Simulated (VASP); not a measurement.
# Lattice of CuCl (Nantokite) across functionals and dispersion corrections, part 2 of 2

How close do the usual functionals, with and without dispersion, come to the cell of CuCl (Nantokite)? The start is a cell from a database of measured crystal structures.

VASP 6.6.1, plane waves and PAW; the level of theory is named at each step.

So far. Step 2 (Relaxation with PBE): It ends with forces that vanish by symmetry and a pressure of 0.01 GPa. The volume lies +0.3 % from that of the database's start. The conventional cell has a = 5.426 Å. Step 3 (Relaxation with LDA): It ends at 17.81 Å³/atom, -10.5 % from the start, with -0.05 GPa left. The conventional cell has a = 5.223 Å.

## (4) Relaxation with PBE + D3(BJ)

This step: PBE with D3(BJ); plane waves and PAW (Cu, Cl) (VASP 6.6.1).

A dispersion term adds the long-range attraction that semilocal functionals lack. D3 with Becke-Johnson damping keeps a finite attraction at short range.

Input file INCAR:

```
SYSTEM = CuCl
PREC = Accurate
ENCUT = 520
EDIFF = 1E-06
NELM = 100
ISMEAR = -1
SIGMA = 0.05
LREAL = .FALSE.
ALGO = Normal
GGA = PE
IVDW = 12
NBANDS = 15
LASPH = .TRUE.
LORBIT = 11
LWAVE = .FALSE.
LCHARG = .FALSE.
KPAR = 2
IBRION = 2
NSW = 60
ISIF = 3
EDIFFG = -0.01
```

Input file POSCAR:

```
CuCl
1.0
    0.0000000000      2.7101000000      2.7101000000
    2.7101000000      0.0000000000      2.7101000000
    2.7101000000      2.7101000000      0.0000000000
Cu Cl
1 1
Direct
    0.0000000000      0.0000000000      0.0000000000
    0.2500000000      0.2500000000      0.2500000000
```

Input file KPOINTS:

```
Automatic mesh
0
Gamma
7 7 7
0 0 0
```

Potentials, in the order of the species: Cu and Cl (PBE family, release 64).

Run with:

```console
$ mpirun -np 2 vasp_std
```

The log of the run:

```text
[... set-up lines as in an earlier step ...]
 entering main loop
       N       E                     dE             d eps       ncg     rms          rms(c)
[... 13 cycles as in an earlier step ...]
   1 F= -.68990284E+01 E0= -.68990043E+01  d E =-.689903E+01
[...]
N       E                     dE             d eps       ncg     rms          rms(c)
DAV:   1    -0.683215958547E+01   -0.48976E+00   -0.69088E+00   600   0.539E+01    0.597E+00
DAV:   2    -0.655833501494E+01    0.27382E+00   -0.41401E+00   600   0.549E+01    0.247E+00
DAV:   3    -0.633757008165E+01    0.22076E+00   -0.80360E-01   600   0.310E+01    0.784E-01
DAV:   4    -0.633248522197E+01    0.50849E-02   -0.61107E-02   947   0.209E+00    0.553E-01
[...]
DAV:   8    -0.632924688966E+01    0.79498E-05   -0.68651E-05   947   0.232E-01    0.163E-02
DAV:   9    -0.632924415696E+01    0.27327E-05   -0.92844E-06   914   0.652E-02    0.897E-03
DAV:  10    -0.632924407022E+01    0.86749E-07   -0.15464E-06   526   0.230E-02
   2 F= -.69117841E+01 E0= -.69117727E+01  d E =-.127557E-01
 trial-energy change:   -0.012756  1 .order   -0.012382   -0.023327   -0.001436
 step:   1.0592(harm=  1.0656)  dis= 0.00000  next Energy=    -6.911827 (dE=-0.128E-01)
[...]
N       E                     dE             d eps       ncg     rms          rms(c)
DAV:   1    -0.632939148829E+01   -0.14733E-03   -0.24768E-02   600   0.335E+00    0.320E-01
DAV:   2    -0.632822729894E+01    0.11642E-02   -0.11204E-02   600   0.296E+00    0.110E-01
DAV:   3    -0.632776444402E+01    0.46285E-03   -0.19605E-03   607   0.139E+00    0.544E-02
DAV:   4    -0.632772829705E+01    0.36147E-04   -0.15039E-04   907   0.131E-01    0.273E-02
DAV:   5    -0.632772493273E+01    0.33643E-05   -0.19125E-05   950   0.110E-01    0.879E-03
DAV:   6    -0.632772250855E+01    0.24242E-05   -0.52054E-06   942   0.361E-02    0.243E-03
DAV:   7    -0.632772245361E+01    0.54947E-07   -0.30178E-07   321   0.600E-03
   3 F= -.69118382E+01 E0= -.69118272E+01  d E =-.128097E-01
[...]
reached required accuracy - stopping structural energy minimisation
```

It took 10 s on 2 MPI ranks of Intel Xeon 6975P-C (Granite Rapids), shared host; peak memory 0.34 GiB.

Parts of OUTCAR (step 4):

```text
 Edisp (eV)   -0.58254

 Edisp (eV)   -0.58412

  Total      -0.00064    -0.00064    -0.00064     0.00000     0.00000     0.00000
  in kB      -0.02704    -0.02704    -0.02704     0.00000     0.00000     0.00000
  external pressure =       -0.03 kB  Pullay stress =        0.00 kB

 POSITION                                       TOTAL-FORCE (eV/Angst)
 -----------------------------------------------------------------------------------
      0.00000      0.00000      0.00000        -0.000000     -0.000000     -0.000000
      1.33539      1.33539      1.33539         0.000000      0.000000      0.000000
 -----------------------------------------------------------------------------------
    total drift:                               -0.000002     -0.000002     -0.000001

  FREE ENERGIE OF THE ION-ELECTRON SYSTEM (eV)
  ---------------------------------------------------
  free  energy   TOTEN  =        -6.9118381565 eV

  energy  without entropy=       -6.9118163292  energy(sigma->0) =       -6.91182724

[... 2 parts as in an earlier step ...]

[... 2 further parts left out ...]
[key lines of the parts left out:]
E-fermi :   4.6372
```

Step by step:

| step | energy less that of the first step (eV) | largest force (eV/Å) | pressure (GPa) | volume (Å³) |
| --- | --- | --- | --- | --- |
| 1 | 0.0000 | 0.0000 | -2.29 | 39.81 |
| 2 | -0.0128 | 0.0000 | -0.15 | 38.20 |
| 3 | -0.0128 | 0.0000 | 0.00 | 38.10 |

```
conventional cell, symmetrised  before  after  change
                         a (Å)   5.420  5.342  -1.5 %
                         b (Å)   5.420  5.342  -1.5 %
                         c (Å)   5.420  5.342  -1.5 %
              volume (Å³/atom)   19.90  19.05  -4.3 %
```

Final coordinates:

```xyz
2
Lattice="0.0000 2.6708 2.6708 2.6708 0.0000 2.6708 2.6708 2.6708 0.0000" Properties=species:S:1:pos:R:3 pbc="T T T"
Cu    0.0000    0.0000    0.0000
Cl    1.3354    1.3354    1.3354
```

It ends at 19.05 Å³/atom, -4.3 % from the start, with 0.00 GPa left. The conventional cell has a = 5.342 Å. Against plain PBE, the dispersion term moves a by -1.6 %.

## (5) The cells as a table

This step: relaxed cells at several levels; plane waves and PAW (VASP 6.6.1).

Derived from the runs above.

Lengths are those of the conventional cell; cost is the wall time of each run, as given at its step, times its ranks, without the set-up around it. Results by level, by row:

| level | volume (Å³/atom) | change from the start (%) | a (Å) | cost (core minutes) |
| --- | --- | --- | --- | --- |
| PBE | 19.97 | 0.3 | 5.426 | 0.227 |
| LDA | 17.81 | -10.5 | 5.223 | 0.273 |
| PBE + D3(BJ) | 19.05 | -4.3 | 5.342 | 0.333 |

## (6) Results

* volume, PBE: 19.97 Å³/atom
* volume, LDA: 17.81 Å³/atom
* volume, PBE + D3(BJ): 19.05 Å³/atom

What this shows: For CuCl (Nantokite) the levels give volumes between 17.81 Å³/atom (LDA) and 19.97 Å³/atom (PBE), a spread of 12.1 %, while the cost of the finished runs spans a factor of 1.5. Against the volume of the start, a cell from experiment, PBE comes nearest (+0.3 %) and LDA lies farthest (-10.5 %); thermal expansion is in that cell alone. Within 2 % of it: PBE. The costs hold the number of ionic steps as well as the price of the functional. Adding D3(BJ) to PBE changes the volume by -4.6 % (a by -1.6 %). Within 0.02 Å all end in space group F-43m; the runs can't lower the symmetry of the start. Each is a single relaxation on the plane waves of the start cell, so larger changes of volume carry a basis-set error that was not tested here. Zero-point and thermal expansion are not included.

[Lines on the potential files, build, host, timing and source positions are cut from VASP's logs without a mark.]

[Logs are printed without paths, hosts, clocks, repeated set-up lines and the standing remarks that a program may print on its own settings, such as how far it seeks lower states.]

[Hosts, paths, dates, database ids (printed as entryN), source tags and the programs' standing remarks are cut or masked in the printed files.]

[A measured line is paired with the nearest computed mode of its activity, which favours agreement.]

[In band tables of VASP the shares of atoms and orbitals are scaled to a sum of 1 inside the atoms' spheres.]
